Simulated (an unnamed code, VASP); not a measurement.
# Cross-check of CePd3 between VASP and the unnamed code, part 2 of 3

One calculation is typed for both programs; each brings its own data sets and cutoff. How far apart do they land?

VASP 6.6.1 and the unnamed code.

So far: The structure; VASP: relaxation of cell and atoms, PBE.

In doubt: a part-filled 4f shell, where there is one, can sit in one of many states, so energies may not be the lowest and differences between runs may mislead; derivatives with an open 4f shell can jump between states, which bears on forces and vibrations.

## (3) the unnamed code: relaxation of cell and atoms, PBE

Level of this step: the unnamed code beside VASP: Kohn-Sham DFT, plane waves, PBE (unnamed code).

The unnamed code runs on its default PAW (the set named soft_2) files.

The same cell, functional, mesh and smearing now go to the unnamed code, which takes its cutoff from its data sets.

Contents of input.yaml:

```yaml
crystal:
  lattice:
    - [4.1796889315, 0.0, 0.0]
    - [0.0, 4.1796889315, 0.0]
    - [0.0, 0.0, 4.1796889315]
  atoms:
    - { symbol: Ce, position: [0.0, 0.0, 0.0], spin: 1.0 }
    - { symbol: Pd, position: [0.5, 0.5, 0.0] }
    - { symbol: Pd, position: [0.0, 0.5, 0.5] }
    - { symbol: Pd, position: [0.5, 0.0, 0.5] }
hamiltonian:
  xc: pbe
  pseudopotentials: { kind: paw }
magnetization:
  spin_polarized: true
kpoints:
  mp_grid: { grid: [8, 8, 8] }
scf:
  occupations: { method: methfessel_paxton, width: 0.15 }
relax:
  f_tol: 0.01
  max_steps: 60
  cell: { stress_tol: 0.05 }
output:
  forces: true
  stress: true
  write_density: true
  write_potential: true
  elf: true
  volumetric_format: npy
```

On the command line:

```
$ dft run input.yaml --threads 4 --pin off --max-ram 9216MiB --backend cpu --events-out ev --progress --plain --runs-dir out
```

Numbers of over 12 decimals in the logs are rounded to 6 here.

The program printed:

```text
band count auto-derived: 43 (N_el = 66.0; filled up to band 33; 41 by the electrons, moments and atoms)
Engine: dft, aarch64-unknown-linux-gnu
Pseudopotentials: kind: paw
Pseudopotential: Ce, paw, valence charge 12, recommended cutoff 420 eV (normal), Ce.paw
Pseudopotential: Pd, paw, valence charge 18, recommended cutoff 420 eV (normal), Pd.paw
Functional definition: PBE
  parameter kappa = 0.804
  parameter beta = 0.066725
  exchange = pbe_x(kappa = kappa, mu = beta*pi^2/3)
  correlation = pbe_c(beta = beta)
Crystal: 4 atoms, lattice volume = 73.018 Å³
Basis set: ecut = 420 eV, 1365 PW (Γ), exchange–correlation on 60×60×60 points (8 copies of the dense FFT grid, shifted against one another)
Bands: 43, of which v1, the nominal top of the filled ones, is band 33 counted from 1 (32 counted from 0)
Symmetry: 48 space group operations
Space group: Pm-3m (ITA 221), of the structure as read, at distance tolerance 4.2e-5 Å
Magnetic group: BNS 221.92 (UNI 1594), of the structure as read, at distance tolerance 4.2e-5 Å
k-points: 35 of 512
Non-local potential: Ce, projectors of the file, l = 0: 3, l = 1: 2, l = 2: 2, l = 3: 3
Non-local potential: Pd, projectors of the file, l = 0: 2, l = 1: 2, l = 2: 2, l = 3: 1
PAW form: soft (Blöchl's): semilocal exchange-correlation on the pseudo side does not see the compensation charge
PAW one-centre angular grid: Ce, 590 points (default); XC on 64 Gauss nodes
PAW one-centre angular grid: Pd, 590 points (default); XC on 64 Gauss nodes
Initial density: superposition of atomic densities (chi_scale 0.1, normalization cell, long waves kept (reshape's long-wave potential 0.00 eV rms))
Starting moments: Σ|m| = 1 μB on 1 of 4 sites
Initial wavefunctions: pseudopotential atomic-orbital guess
Functional: x = pbe(κ = 0.804, μ = 0.219515), c = pbe(β = 0.066725)
SCF iter   1: F=—  HF=-27510.205054 eV  |F-HF|=—  |Δ(HF+E_count)|=         —  Δρ=1.44e-1 (↑1.44e-1 ↓1.44e-1)  dr2=7.71e1  dr2_m=4.30e-1  M=0.057 μB ∫|m|=0.223 μB  β_m=0.30  ethr=3.10e-3  ⟨swp⟩=5.2  Hψ=9726  notcnv=0
Mixer restart at iter 1: flushing history
preconditioner: auto → Kerker (q_TF=auto, 2.683 Å⁻¹)  [metal: Δε(μ)=0.004 eV  Ē_g=6.634 eV  σ=0.150 eV  W_gap=0.01  n_scr=26 (ndim 8)  ℏωp=27.5 eV  f_vac=0.001  D(μ)=1.94/eV (n_scr^D=18)]
spin=Collinear: Kerker preconditioning applied to the charge; magnetization (m = ρ↑ − ρ↓) channel mixes plain (no charge-response kernel on spin).
SCF iter   2: F=—  HF=-27499.230649 eV  |F-HF|=—  |Δ(HF+E_count)|=    1.10e1  Δρ=5.81e-2 (↑5.79e-2 ↓5.81e-2)  dr2=8.66e0  dr2_m=1.84e-1  M=0.089 μB ∫|m|=0.218 μB  β_m=0.37  ethr=3.10e-3  ⟨swp⟩=3.0  Hψ=6950  notcnv=0  defer=17
SCF iter   3: F=—  HF=-27497.538775 eV  |F-HF|=—  |Δ(HF+E_count)|=    1.69e0  Δρ=2.68e-2 (↑2.22e-2 ↓2.68e-2)  dr2=8.21e-1  dr2_m=3.32e-2  M=0.176 μB ∫|m|=0.263 μB  β_m=0.56  ethr=3.10e-3  ⟨swp⟩=3.0  Hψ=6105  notcnv=0  defer=4
SCF iter   4: F=—  HF=-27497.393254 eV  |F-HF|=—  |Δ(HF+E_count)|=   1.46e-1  Δρ=5.30e-3 (↑5.14e-3 ↓5.30e-3)  dr2=3.66e-2  dr2_m=2.29e-3  M=0.223 μB ∫|m|=0.296 μB  β_m=0.73  ethr=1.24e-3  ⟨swp⟩=3.0  Hψ=5433  notcnv=0  defer=3
SCF iter   5: F=—  HF=-27497.409794 eV  |F-HF|=—  |Δ(HF+E_count)|=   1.65e-2  Δρ=2.87e-3 (↑2.87e-3 ↓1.50e-3)  dr2=2.07e-2  dr2_m=5.52e-4  M=0.234 μB ∫|m|=0.309 μB  β_m=0.86  ethr=5.54e-5  ⟨swp⟩=2.0  Hψ=6014  notcnv=0  defer=2
SCF iter   6: F=—  HF=-27497.419013 eV  |F-HF|=—  |Δ(HF+E_count)|=   9.22e-3  Δρ=1.94e-3 (↑1.94e-3 ↓1.05e-3)  dr2=1.28e-2  dr2_m=5.06e-4  M=0.252 μB ∫|m|=0.331 μB  β_m=0.88  ethr=3.13e-5  ⟨swp⟩=2.0  Hψ=5092  notcnv=0  defer=2
SCF iter   7: F=—  HF=-27497.418378 eV  |F-HF|=—  |Δ(HF+E_count)|=   6.34e-4  Δρ=8.32e-4 (↑8.32e-4 ↓6.03e-4)  dr2=3.47e-3  dr2_m=7.28e-5  M=0.259 μB ∫|m|=0.340 μB  β_m=0.94  ethr=1.94e-5  ⟨swp⟩=2.0  Hψ=4509  notcnv=0  defer=2
SCF iter   8: F=—  HF=-27497.417680 eV  |F-HF|=—  |Δ(HF+E_count)|=   6.98e-4  Δρ=2.54e-4 (↑2.47e-4 ↓2.54e-4)  dr2=2.85e-4  dr2_m=1.24e-5  M=0.263 μB ∫|m|=0.345 μB  β_m=0.97  ethr=5.26e-6  ⟨swp⟩=1.9  Hψ=4285  notcnv=0  defer=2
SCF iter   9: F=—  HF=-27497.417671 eV  |F-HF|=—  |Δ(HF+E_count)|=   9.23e-6  Δρ=5.87e-5 (↑5.87e-5 ↓3.15e-5)  dr2=4.87e-6  dr2_m=2.26e-7  M=0.263 μB ∫|m|=0.345 μB  β_m=0.99  ethr=4.32e-7  ⟨swp⟩=2.0  Hψ=4425  notcnv=0  defer=2
SCF iter  10: F=—  HF=-27497.383229 eV  |F-HF|=—  |Δ(HF+E_count)|=         —  Δρ=1.83e-3 (↑9.85e-4 ↓1.83e-3)  dr2=5.82e-3  dr2_m=2.11e-4  M=0.264 μB ∫|m|=0.363 μB  β_m=0.99  ethr=7.38e-9  ⟨swp⟩=2.2  Hψ=5525  notcnv=0  defer=2
Mixer restart at iter 10: flushing history
iteration 10: the input's own smearing fills from here on; a Gaussian of 0.15 eV has filled iterations ahead of it
SCF iter  11: F=—  HF=-27497.393055 eV  |F-HF|=—  |Δ(HF+E_count)|=   9.83e-3  S|Δr|=    0.00e0  Δρ=7.91e-3 (↑7.91e-3 ↓4.07e-3)  dr2=1.34e-1  dr2_m=2.60e-3  M=0.307 μB ∫|m|=0.415 μB  β_m=0.29  ethr=7.38e-9  ⟨swp⟩=4.7  Hψ=9644  notcnv=0  defer=2  recentre
SCF iter  12: F=—  HF=-27497.383542 eV  |F-HF|=—  |Δ(HF+E_count)|=   9.51e-3  S|Δr|=    0.00e0  Δρ=1.06e-3 (↑9.70e-4 ↓1.06e-3)  dr2=3.17e-3  dr2_m=4.12e-5  M=0.259 μB ∫|m|=0.362 μB  β_m=0.39  ethr=7.38e-9  ⟨swp⟩=4.4  Hψ=9889  notcnv=0  defer=2
[...]
iter 18 did not close the SCF: its close was put off for a magnetic moment that had not settled (scf_convergence_deferred on its scf_iter line)
SCF iter  18: F=-27497.384118 eV  HF=-27497.384118 eV  |F-HF|=4.00e-11  |Δ(HF+E_count)|=   3.40e-9  S|Δr|=    0.00e0  Δρ=1.07e-6 (↑1.07e-6 ↓9.62e-7)  dr2=3.06e-10  dr2_m=6.43e-10  M=0.252 μB ∫|m|=0.353 μB  β_m=0.97  ethr=1.04e-10  ⟨swp⟩=5.8  Hψ=16382  notcnv=0
SCF iter  19: F=-27497.384118 eV  HF=-27497.384118 eV  |F-HF|=6.18e-11  |Δ(HF+E_count)|=  1.71e-10  S|Δr|=    0.00e0  Δρ=1.48e-7 (↑1.48e-7 ↓9.49e-8)  dr2=8.28e-11  dr2_m=1.16e-12  M=0.252 μB ∫|m|=0.353 μB  ethr=1.00e-12  ⟨swp⟩=4.2  Hψ=14017  notcnv=0
SCF 1 converged in 19 iterations: F = -27497.384118 eV  dr2 = 8.28e-11
  greatest PAW one-centre occupation: 0.999 electrons in one spin orbital (limit 2), on the Pd atom at site 1 (counted from 0), in its partial waves of l = 0
relax step   1: F+E_penalty+E_count = -27497.38411843 eV  Δ(F+E_penalty+E_count) = +0.000e0 eV  max|allowed force component| = 4.712e-28 eV/Å  Δτ_max = 0.0000 Å  P = -1.592 GPa  Ω = 73.018 Å³  (19 SCF iters, dr2 threshold 1.00e-7 eV, accepted)
[...]
relax step   2: F+E_penalty+E_count = -27497.37380639 eV  Δ(F+E_penalty+E_count) = +1.031e-2 eV  max|allowed force component| = 2.261e-29 eV/Å  Δτ_max = 0.0000 Å  P = +3.132 GPa  Ω = 70.435 Å³  energy of the carried Pulay correction = +7.070e-4 eV  (8 SCF iters, dr2 threshold 4.00e-7 eV, rejected (line search))
[...]
relax step   3: F+E_penalty+E_count = -27497.38905774 eV  Δ(F+E_penalty+E_count) = -4.939e-3 eV  max|allowed force component| = 1.814e-29 eV/Å  Δτ_max = 0.0000 Å  P = -0.078 GPa  Ω = 72.127 Å³  energy of the carried Pulay correction = +2.411e-4 eV  (11 SCF iters, accepted)
[...]
relax step   4: F+E_penalty+E_count = -27497.38908024 eV  Δ(F+E_penalty+E_count) = -2.250e-5 eV  max|allowed force component| = 1.220e-28 eV/Å  Δτ_max = 0.0000 Å  P = -0.001 GPa  Ω = 72.083 Å³  energy of the carried Pulay correction = +2.530e-4 eV  (6 SCF iters, dr2 threshold 1.51e-8 eV, accepted)
[...]
relax step   5: F+E_penalty+E_count = -27497.38882398 eV  Δ(F+E_penalty+E_count) = +2.563e-4 eV  max|allowed force component| = 4.181e-29 eV/Å  Δτ_max = 0.0000 Å  P = +0.004 GPa  Ω = 72.083 Å³  stress off target by 3.99e-3 GPa  SCF on the basis re-selected at this cell (its energy is not comparable with the rows above)  (7 SCF iters)
basis re-selected at this cell: Δ(F+E_penalty+E_count) = +2.563e-4 eV, ΔP = +0.005 GPa vs the last step (what re-selecting the basis moved, of the pressure what is left beyond the Pulay correction that the steps carried, after the strain that the cell walked since its last selection, with what the two solves' SCF thresholds leave and, on support functions, any second-order correction that the steps lacked; it is no m [...]
SCF converged after 7 iterations
Stability not checked: this state was not tested for a lower state beside it, because cold or Methfessel-Paxton smearing, or corrected tetrahedra, fill the levels in a way that the test cannot read (fill_not_monotonic; see scf.lower_state_search)
Magnetization: 0.2496 μB (33.1248 up, 32.8752 down)
Absolute magnetization: 0.3478 μB (∫|ρ↑−ρ↓|, with the PAW one-centre terms)
Spin contamination: 0.0039 ħ² per cell (⟨S²⟩ above its minimum at these occupations)
Per-site moments (μB) at R_I (Å): [(0.285330, 1.213913), (-0.014940, 1.213913), (-0.014940, 1.213913), (-0.014940, 1.213913)]
Free energy (F): -27497.388824 eV
Harris-Foulkes:  -27497.388824 eV  (|F-HF|=1.09e-11)
Internal energy: -27497.413369 eV  (E = F + TS)
E sigma→0 (E₀):  -27497.394960 eV
Entropy (-TS):   0.024545 eV (6.136 meV/atom)
Fermi energy:    18.512498 eV
Step filling:    the computed levels leave a gap of 0.0112 eV = 0.1 smearing widths at the electron count; against every level under it full and every level over it empty, smearing changes F+E_penalty+E_count by +8.549 meV and its σ→0 estimate by +2.412 meV
--- Per-component energies (eV) ---
  E_band       = -473.233503
  E_kinetic    = 1921.139817
  E_local      = -6477.686654  (includes V_loc(G=0)·N_el)
  E_nonlocal   = 602.278216
  E_hartree    = 2660.907730
  E_xc         = -733.356316
  E_vxc        = -887.923240  (∫ρ·V_xc dr)
  E_paw        = -16727.691183  (= ΣΔE_a)
  E_vpaw       = -952.857899  (= ΣTr[D̂ρ^β])
  E_aug_tail   = 0.000703  (compensation charges beyond the density's cutoff)
  E_ewald      = -8743.005683
  E_smearing   = 0.024545  (= −TS)
  E_closure    = -0.000000  (closes the sum)
  Σ components = -27497.388824   (vs F -27497.388824, Δ=0.00e0)
--- Forces (eV/Å), atoms counted from 1 ---
  atom   1  Ce     0.00000000     0.00000000    -0.00000000
  atom   2  Pd    -0.00000000    -0.00000000     0.00000000
  atom   3  Pd     0.00000000    -0.00000000    -0.00000000
  atom   4  Pd     0.00000000    -0.00000000    -0.00000000
  max |Σ_I F_I| component: 1.36e-28 eV/Å
--- Stress (GPa, compression-positive) ---
        0.003990      -0.000000      -0.000000
       -0.000000       0.003990       0.000000
       -0.000000       0.000000       0.003990
  P = ⅓ Tr σ = 0.0040 GPa (0.040 kbar)
--- Band table (eV; the first three rows and the last of 70) ---
  k-point 0 ↑: bands = [... 29 lower, 17.5532, 17.5532, 17.5532, 18.4427, 18.4427, 18.4427, 18.5257, 18.5257, ... 6 higher]
  k-point 1 ↑: bands = [... 29 lower, 17.2763, 17.2763, 17.5535, 18.4653, 18.4653, 18.4813, 18.4858, 18.5885, ... 6 higher]
  k-point 2 ↑: bands = [... 29 lower, 16.6645, 16.8035, 17.5541, 18.2159, 18.5310, 18.5310, 18.5798, 18.6748, ... 6 higher]
  k-point 34 ↓: bands = [... 29 lower, 17.2368, 17.2368, 17.8351, 18.6592, 18.6592, 18.6592, 18.8298, 18.8298, ... 6 higher]
--- Relaxed structure (4 steps of the walk, 3 accepted, 1 SCFs on fresh bases) ---
  F+E_penalty+E_count = -27497.38882398 eV   max|allowed force component| = 4.181e-29 eV/Å   (the final SCF, on the basis selected at the relaxed cell)
  cell:  # Å, volume = 72.0835 Å³
    - [4.161775, 0, 0]
    - [0, 4.161775, 0.0]
    - [0, 0.0, 4.161775]
  atoms:
    - { symbol: Ce, position: [0, 0, 0] }
    - { symbol: Pd, position: [0.500000, 0.500000, 0] }
    - { symbol: Pd, position: [0, 0.500000, 0.500000] }
    - { symbol: Pd, position: [0.500000, 0, 0.500000] }
```

Elapsed: 18 s, on 4 threads of Arm Neoverse V2, shared host; peak memory 0.52 GiB; 68 s of CPU time.

## (4) Side by side

Known differences besides the PAW data sets themselves: both relaxations stop at a tolerance, which leaves soft axes loose, and VASP keeps its plane-wave basis; the data sets hold 66 valence electrons in the unnamed code (default PAW (the set named soft_2) files) and 42 in VASP; the cutoff is 420 eV in the unnamed code and 450 eV in VASP; VASP leaves aspherical gradient terms in its spheres out (LASPH is not set), the unnamed code keeps them; the unnamed code adds a Pulay correction to the stress that steers its cell, VASP none; site moments are counted in spheres of each program's own size. Total energies have different zeros and are not compared.

The two programs side by side:

| quantity | unnamed code | VASP | difference |
| --- | --- | --- | --- |
| volume (Å³) | 72.08 | 71.97 | +0.15 % |
| edge a after relaxation, in the typed setting (Å) | 4.162 | 4.160 | +0.05 % |
| total moment (μB) | 0.25 | 0.26 | -0.01 |
| moment on Ce1 (μB) | 0.28 | 0.30 | -0.01 |

The walks stopped with 0.00 GPa left in the unnamed code and -0.02 GPa in VASP; each walk ends within a tolerance, so the volume difference is uncertain by about these residues over the bulk modulus, most in soft cells.

[end of part 2 of 3]

[Lines on the potential files, build, host, timing and source positions are cut from VASP's logs without a mark.]

[Logs are printed without paths, hosts, clocks, repeated set-up lines and the standing remarks that a program may print on its own settings, such as how far it seeks lower states.]

[Hosts, paths, dates, database ids (printed as entryN), source tags and the programs' standing remarks are cut or masked in the printed files.]
